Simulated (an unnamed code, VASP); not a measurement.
# H23C11 (amorphous polyisobutylene at 580 K): VASP beside the unnamed code

One calculation is typed for both programs; each brings its own data sets. How far apart do they land? Of the first pair: The structure shown is the start of the unnamed-code relaxation below; VASP solves that cell, so the two are compared at the walk's first step.

Method: plane waves, with VASP 6.6.1 beside it; LDA, in the unnamed code.

## (1) The structure

The cell holds 136 atoms: 44 C and 92 H. Cell: a = 9.822 Å, b = 10.479 Å, c = 10.122 Å, α = 94.5°, β = 85.7°, γ = 90.9°. As first built, before any earlier steps moved the atoms or strained the cell (in the runner's words): 2 polyisobutylene chains of 5 units placed at random, at 0.728 g/cm^3; overlaps pushed apart, then 20 ps at 800 K with MMFF94 bonds, angles, torsions, charges and radii (Halgren, J. Comput. Chem. 17, 490 (1996)) in harmonic and 12-6 forms; charges of ions scaled by 0.8. Snapshot after 30 ps at 580 K and fixed volume.

## (2) the unnamed code: relaxation, LDA

The unnamed code runs on its default PAW (the set named soft_2) files.

The two programs are compared at the cell with which this relaxation starts, whose forces are those of its first step.

File input.yaml:

```yaml
crystal:
  lattice:
    - [9.81471, -0.07257, 0.37455]
    - [-0.07257, 10.4708, -0.40409]
    - [0.37455, -0.40409, 10.10682]
  atoms:
    - { symbol: C, position: [0.78473, 0.54948, 0.50297] }
    - { symbol: C, position: [0.86449, 0.49689, 0.60563] }
    - { symbol: C, position: [0.80077, 0.38607, 0.67636] }
    - { symbol: C, position: [0.9007, 0.35323, 0.77309] }
    - { symbol: C, position: [0.78589, 0.27508, 0.57536] }
    - { symbol: C, position: [0.66245, 0.42938, 0.73983] }
    - { symbol: C, position: [0.58116, 0.36121, 0.84859] }
    - { symbol: C, position: [0.57728, 0.21862, 0.81961] }
    - { symbol: C, position: [0.64413, 0.39222, 0.97853] }
    - { symbol: C, position: [0.43966, 0.42018, 0.85392] }
    - { symbol: C, position: [0.30867, 0.3685, 0.92246] }
    - { symbol: C, position: [0.20596, 0.47174, 0.91226] }
    - { symbol: C, position: [0.26089, 0.24986, 0.8438] }
    - { symbol: C, position: [0.33054, 0.34648, 0.06574] }
    - { symbol: C, position: [0.21469, 0.32625, 0.17133] }
    - { symbol: C, position: [0.14431, 0.44953, 0.21917] }
    - { symbol: C, position: [0.10859, 0.233, 0.12147] }
    - { symbol: C, position: [0.27268, 0.26472, 0.28645] }
    - { symbol: C, position: [0.35768, 0.33535, 0.38898] }
    - { symbol: C, position: [0.41826, 0.23389, 0.46302] }
    - { symbol: C, position: [0.27144, 0.41828, 0.48946] }
    - { symbol: C, position: [0.47275, 0.41455, 0.33181] }
    - { symbol: H, position: [0.76393, 0.47688, 0.42351] }
    - { symbol: H, position: [0.84095, 0.62722, 0.4571] }
    - { symbol: H, position: [0.68682, 0.58835, 0.54482] }
    - { symbol: H, position: [0.88563, 0.57293, 0.68248] }
    - { symbol: H, position: [0.96487, 0.46593, 0.56035] }
    - { symbol: H, position: [0.00042, 0.33345, 0.72039] }
    - { symbol: H, position: [0.87055, 0.26882, 0.82508] }
    - { symbol: H, position: [0.91476, 0.43311, 0.8471] }
[... 100 atom lines left out ...]
    - { symbol: H, position: [0.42044, 0.67262, 0.43746] }
    - { symbol: H, position: [0.42758, 0.83534, 0.40133] }
    - { symbol: H, position: [0.56538, 0.76755, 0.47156] }
    - { symbol: H, position: [0.4068, 0.73854, 0.80512] }
    - { symbol: H, position: [0.56051, 0.72609, 0.70218] }
    - { symbol: H, position: [0.42413, 0.61788, 0.67381] }
kpoints:
  mp_grid: { grid: [1, 1, 1] }
hamiltonian:
  xc: lda
scf:
  occupations: { method: fixed }
output:
  forces: true
  eigenvalues: true
  stress: true
relax:
  f_tol: 0.05
  max_steps: 70
```

The run is started by

```
dft run input.yaml --threads 4 --pin off --max-ram 8192MiB --backend cpu --events-out ev --progress --plain --runs-dir out
```

Numbers of over 12 decimals in the logs are rounded to 6 here.

What it wrote:

```text
Warning: output.stress: scf.convergence.dr2_threshold = 1e-7 eV (the SCF's general default) is looser than the 1.08e-8 eV advised for a printed stress (1e-10 eV for each atom of the cell: 136, of which 108 are counted). What an SCF threshold leaves in a stress goes as its square root, and in the free energy as the threshold itself, and one threshold admits the most on a small cell: [figures from the program's tests c [...]
Engine: dft, x86_64-unknown-linux-gnu
Pseudopotentials: kind: paw
Pseudopotential: C, paw, valence charge 4, recommended cutoff 420 eV (normal), C.paw
Pseudopotential: H, paw, valence charge 1, recommended cutoff 420 eV (normal), H.paw
Functional definition: SPW92
  exchange = slater_x
  correlation = pw_c
Crystal: 136 atoms, lattice volume = 1035.554 Å³
Basis set: ecut = 420 eV, 20239 PW (Γ)
Bands: 270, of which v1, the nominal top of the filled ones, is band 134 counted from 1 (133 counted from 0)
Symmetry: 1 space group operations
Space group: P1 (ITA 1), of the structure as read, at distance tolerance 1.0e-4 Å
k-points: 1
Non-local potential: C, projectors of the file, l = 0: 2, l = 1: 2, l = 2: 1
Non-local potential: H, projectors of the file, l = 0: 2, l = 1: 1
PAW form: soft (Blöchl's): semilocal exchange-correlation on the pseudo side does not see the compensation charge
PAW frozen core: C, regenerated for the run's functional, and the local potential with it (the file was generated under x = pbe(κ = 0.804, μ = 0.219515), c = pbe(β = 0.066725))
PAW one-centre angular grid: C, 110 points (default); XC on 64 Gauss nodes
PAW one-centre angular grid: H, 110 points (default); XC on 64 Gauss nodes
Initial density: superposition of atomic densities (neutral atoms: chi_scale 0, normalization atom), corrected by the library's trained network
Initial wavefunctions: pseudopotential atomic-orbital guess
Functional: x = slater, c = lda
SCF iter   1: F=—  HF=-12145.501265 eV  |F-HF|=—  |Δ(HF+E_count)|=         —  Δρ=9.77e-3  dr2=6.58e-1  ethr=1.77e-3  ⟨swp⟩=4.0  Hψ=914  notcnv=0  defer=133
preconditioner: auto → Resta (q_TF=auto, 2.178 Å⁻¹)  ε∞=2.4  [insulator: Δε(μ)=5.025 eV  Ē_g=15.839 eV  n_scr=182 (ndim 8)  ℏωp=18.9 eV  f_vac=0.154  ε∞_Penn≈2.4]
SCF iter   2: F=—  HF=-12145.330227 eV  |F-HF|=—  |Δ(HF+E_count)|=   1.71e-1  Δρ=4.47e-3  dr2=1.26e-1  ethr=2.46e-4  ⟨swp⟩=3.0  Hψ=418  notcnv=0  defer=134
SCF iter   3: F=—  HF=-12145.295557 eV  |F-HF|=—  |Δ(HF+E_count)|=   3.47e-2  Δρ=8.85e-4  dr2=7.46e-3  ethr=4.72e-5  ⟨swp⟩=3.0  Hψ=274  notcnv=0  defer=134
SCF iter   4: F=—  HF=-12145.295759 eV  |F-HF|=—  |Δ(HF+E_count)|=   2.02e-4  Δρ=1.92e-4  dr2=4.27e-4  ethr=2.78e-6  ⟨swp⟩=2.0  Hψ=371  notcnv=0  defer=134
SCF iter   5: F=—  HF=-12145.296117 eV  |F-HF|=—  |Δ(HF+E_count)|=   3.59e-4  Δρ=5.72e-5  dr2=5.40e-5  ethr=1.59e-7  ⟨swp⟩=2.0  Hψ=243  notcnv=0  defer=134
SCF iter   6: F=-12145.296176 eV  HF=-12145.296171 eV  |F-HF|=5.22e-6  |Δ(HF+E_count)|=   5.38e-5  Δρ=1.77e-5  dr2=6.66e-6  ethr=2.01e-8  ⟨swp⟩=15.0  Hψ=1894  notcnv=0
SCF 1 converged in 6 iterations: F = -12145.296176 eV  dr2 = 6.66e-6
  greatest PAW one-centre occupation: 0.660 electrons in one spin orbital (limit 2), on the C atom at site 80 (counted from 0), in its partial waves of l = 0
relax step   1: F+E_penalty+E_count = -12145.29617619 eV  Δ(F+E_penalty+E_count) = +0.000e0 eV  max|allowed force component| = 3.646e-1 eV/Å  Δτ_max = 0.0000 Å  (6 SCF iters, dr2 threshold 6.25e-5 eV, accepted)
Initial density: handed on by an earlier stage of this run
Initial wavefunctions: those handed on with the density
iter 1 solved again at ethr=1.98e-4 eV; its pass at ethr=3.10e-3 eV (dr2=5.31e-1 eV) is discarded
SCF iter   1: F=—  HF=-12145.744594 eV  |F-HF|=—  |Δ(HF+E_count)|=         —  Δρ=8.73e-3  dr2=5.41e-1  ethr=1.98e-4  ⟨swp⟩=1.0  Hψ=758  notcnv=0  defer=132
preconditioner: auto → Resta (q_TF=auto, 2.178 Å⁻¹)  ε∞=2.4  [insulator: Δε(μ)=4.996 eV  Ē_g=15.701 eV  n_scr=182 (ndim 8)  ℏωp=18.9 eV  f_vac=0.141  ε∞_Penn≈2.4]
[...]
- { symbol: H, position: [0.917704, 0.435611, 0.845549] }
    - { symbol: H, position: [0.888031, 0.249028, 0.520260] }
    - { symbol: H, position: [0.745489, 0.189179, 0.616172] }
    - { symbol: H, position: [0.719248, 0.298399, 0.495756] }
    - { symbol: H, position: [0.596556, 0.435095, 0.654888] }
    - { symbol: H, position: [0.673929, 0.531461, 0.778475] }
    - { symbol: H, position: [0.531701, 0.187310, 0.725427] }
    - { symbol: H, position: [0.519495, 0.171296, 0.899568] }
    - { symbol: H, position: [0.682244, 0.177198, 0.811917] }
    - { symbol: H, position: [0.587883, 0.347469, 0.060775] }
    - { symbol: H, position: [0.750742, 0.361158, 0.975576] }
    - { symbol: H, position: [0.644221, 0.497762, 0.00475645] }
    - { symbol: H, position: [0.412994, 0.424979, 0.748706] }
    - { symbol: H, position: [0.449678, 0.520700, 0.892260] }
    - { symbol: H, position: [0.098617, 0.441387, 0.947297] }
    - { symbol: H, position: [0.199034, 0.494486, 0.808605] }
    - { symbol: H, position: [0.229190, 0.559736, 0.972110] }
    - { symbol: H, position: [0.150198, 0.224943, 0.869131] }
    - { symbol: H, position: [0.318058, 0.162034, 0.856745] }
    - { symbol: H, position: [0.267918, 0.262205, 0.735492] }
    - { symbol: H, position: [0.396547, 0.260811, 0.063900] }
    - { symbol: H, position: [0.388975, 0.426641, 0.105442] }
    - { symbol: H, position: [0.067443, 0.432540, 0.308876] }
    - { symbol: H, position: [0.210044, 0.524339, 0.248514] }
[...]
- { symbol: C, position: [0.731710, 1.000425, 0.401780] }
    - { symbol: C, position: [0.810522, 0.947907, 0.276687] }
    - { symbol: C, position: [0.748433, 0.977584, 0.149137] }
    - { symbol: C, position: [0.720476, 0.120175, 0.151879] }
    - { symbol: C, position: [0.612390, 0.908129, 0.137155] }
    - { symbol: C, position: [0.846577, 0.949499, 0.025917] }
    - { symbol: C, position: [0.912755, 0.820138, 0.983745] }
    - { symbol: C, position: [0.021408, 0.789543, 0.075689] }
    - { symbol: C, position: [0.812976, 0.707629, 0.981978] }
    - { symbol: C, position: [0.992404, 0.828299, 0.847269] }
    - { symbol: C, position: [0.930689, 0.879982, 0.726984] }
    - { symbol: C, position: [0.939254, 0.024918, 0.731704] }
    - { symbol: C, position: [0.782253, 0.838888, 0.720453] }
    - { symbol: C, position: [0.997821, 0.820389, 0.594271] }
    - { symbol: C, position: [0.144081, 0.842353, 0.536102] }
    - { symbol: C, position: [0.149275, 0.763960, 0.402778] }
    - { symbol: C, position: [0.171334, 0.980604, 0.507180] }
    - { symbol: C, position: [0.242572, 0.790448, 0.628033] }
    - { symbol: C, position: [0.397749, 0.805922, 0.611045] }
    - { symbol: C, position: [0.442214, 0.941512, 0.652816] }
    - { symbol: C, position: [0.459763, 0.766702, 0.472391] }
    - { symbol: C, position: [0.452580, 0.717249, 0.705594] }
[...]
- { symbol: H, position: [0.411483, 0.011592, 0.585571] }
    - { symbol: H, position: [0.554186, 0.948091, 0.654579] }
    - { symbol: H, position: [0.424934, 0.670160, 0.437366] }
    - { symbol: H, position: [0.434504, 0.833817, 0.399390] }
    - { symbol: H, position: [0.572209, 0.764642, 0.471959] }
    - { symbol: H, position: [0.408137, 0.739337, 0.808194] }
    - { symbol: H, position: [0.564482, 0.725162, 0.706031] }
    - { symbol: H, position: [0.426641, 0.616598, 0.676704] }
```

Run time: 15 s. Hardware: 4 threads of Intel Xeon 6975P-C (Granite Rapids), shared host; peak memory 1.2 GiB.

## (3) VASP: single point, LDA, start cell, pair 1

The same cell, functional (in two slightly different forms) and mesh now go to VASP, with its own data sets.

Lines of VASP's logs that name or quote its potential files are left out.

File INCAR:

```
SYSTEM = H23C11
PREC = Accurate
ENCUT = 520
EDIFF = 1E-06
NELM = 120
ISMEAR = 0
SIGMA = 0.01
LREAL = Auto
ALGO = Normal
GGA = CA
NBANDS = 229
LORBIT = 11
LWAVE = .FALSE.
LCHARG = .FALSE.
ISIF = 2
LASPH = .TRUE.
GGA_COMPAT = .FALSE.
EFERMI = MIDGAP
```

File POSCAR:

```
H23C11
1.0
    9.8147100000     -0.0725700000      0.3745500000
   -0.0725700000     10.4708000000     -0.4040900000
    0.3745500000     -0.4040900000     10.1068200000
C H
44 92
Direct
    0.7847291095      0.5494797540      0.5029691818
    0.8644902141      0.4968928000      0.6056301192
    0.8007659000      0.3860663071      0.6763629575
    0.9006962861      0.3532262468      0.7730897948
    0.7858877141      0.2750822138      0.5753643311
    0.6624503616      0.4293779123      0.7398258342
    0.5811554456      0.3612124145      0.8485943702
    0.5772846321      0.2186163876      0.8196068335
    0.6441305717      0.3922201748      0.9785306501
    0.4396622015      0.4201844045      0.8539201092
    0.3086730097      0.3684967214      0.9224555661
    0.2059608301      0.4717388460      0.9122634341
    0.2608927187      0.2498571871      0.8438012573
    0.3305367023      0.3464827271      0.0657385492
    0.2146883200      0.3262514373      0.1713321730
    0.1443071347      0.4495297699      0.2191688629
    0.1085933162      0.2329970526      0.1214702698
    0.2726845250      0.2647211138      0.2864538169
    0.3576818863      0.3353458643      0.3889789429
    0.4182650107      0.2338937780      0.4630193253
    0.2714423773      0.4182758906      0.4894568581
    0.4727500301      0.4145517747      0.3318103719
    0.7358821926      0.9985086640      0.3991228389
    0.8132433315      0.9472358970      0.2744452027
    0.7513900221      0.9773627218      0.1485837652
    0.7243903931      0.1186911109      0.1520004778
    0.6164016461      0.9091143778      0.1371540002
    0.8477784953      0.9494777965      0.0259071644
    0.9130087835      0.8213885472      0.9832912289
    0.0215677072      0.7909371827      0.0732012266
[... 100 atom lines left out ...]
    0.4204364320      0.6726213956      0.4374595683
    0.4275828279      0.8353425162      0.4013331997
    0.5653837533      0.7675520038      0.4715623316
    0.4068015423      0.7385358435      0.8051164888
    0.5605150083      0.7260876696      0.7021757457
    0.4241248163      0.6178764215      0.6738144870
```

File KPOINTS:

```
Automatic mesh
0
Gamma
1 1 1
0 0 0
```

The projector-augmented-wave data sets are C and H (LDA family, release 64).

The run is started by

```
export OMP_NUM_THREADS=3
mpirun -np 1 vasp_gam
```

What it wrote:

```text
[banner, memory and clock lines left out]
running    1 mpi-ranks, on    1 nodes
[...]
Offloading initialized ...    1 GPUs detected
[...]
LDA part: xc-table for (Slater(with rela. corr.)+CA(PZ))
 , standard interpolation
 POSCAR, INCAR and KPOINTS ok, starting setup
[...]
entering main loop
       N       E                     dE             d eps       ncg     rms          rms(c)
DAV:   1     0.145521630571E+04    0.14552E+04   -0.13574E+05   458   0.108E+03
DAV:   2    -0.683751333137E+03   -0.21390E+04   -0.20181E+04   575   0.250E+02
DAV:   3    -0.867274543709E+03   -0.18352E+03   -0.18191E+03   596   0.728E+01
DAV:   4    -0.871786952566E+03   -0.45124E+01   -0.45016E+01   596   0.132E+01
[...]
DAV:  17    -0.782933533894E+03   -0.94665E-06   -0.19573E-05   612   0.139E-02    0.697E-03
DAV:  18    -0.782933535035E+03   -0.11414E-05   -0.13650E-05   564   0.873E-03    0.392E-03
DAV:  19    -0.782933534815E+03    0.22033E-06   -0.21942E-06   484   0.340E-03
   1 F= -.78293353E+03 E0= -.78293353E+03  d E =0.000000E+00
```

OUTCAR, selected parts (step 3):

```text
  FREE ENERGIE OF THE ION-ELECTRON SYSTEM (eV)
  ---------------------------------------------------
  free  energy   TOTEN  =      -782.9335348151 eV

  energy  without entropy=     -782.9335348151  energy(sigma->0) =     -782.93353482
```

The run ends at a pressure of 3.83 GPa, with forces up to 0.43 eV/Å.

(Continued in part 2 of 2.)

[Lines on the potential files, build, host, timing and source positions are cut from VASP's logs without a mark.]

[Logs are printed without paths, hosts, clocks, repeated set-up lines and the standing remarks that a program may print on its own settings, such as how far it seeks lower states.]

[Hosts, paths, dates, database ids (printed as entryN), source tags and the programs' standing remarks are cut or masked in the printed files.]

[VASP runs that did not converge can be left out without a line of their own.]

[The MMFF94 radii named for the starting cell were scaled by 0.96; in molecules described by MMFF94, hydrogen bound to N, O or S took a small fixed 12-6 site in their place.]
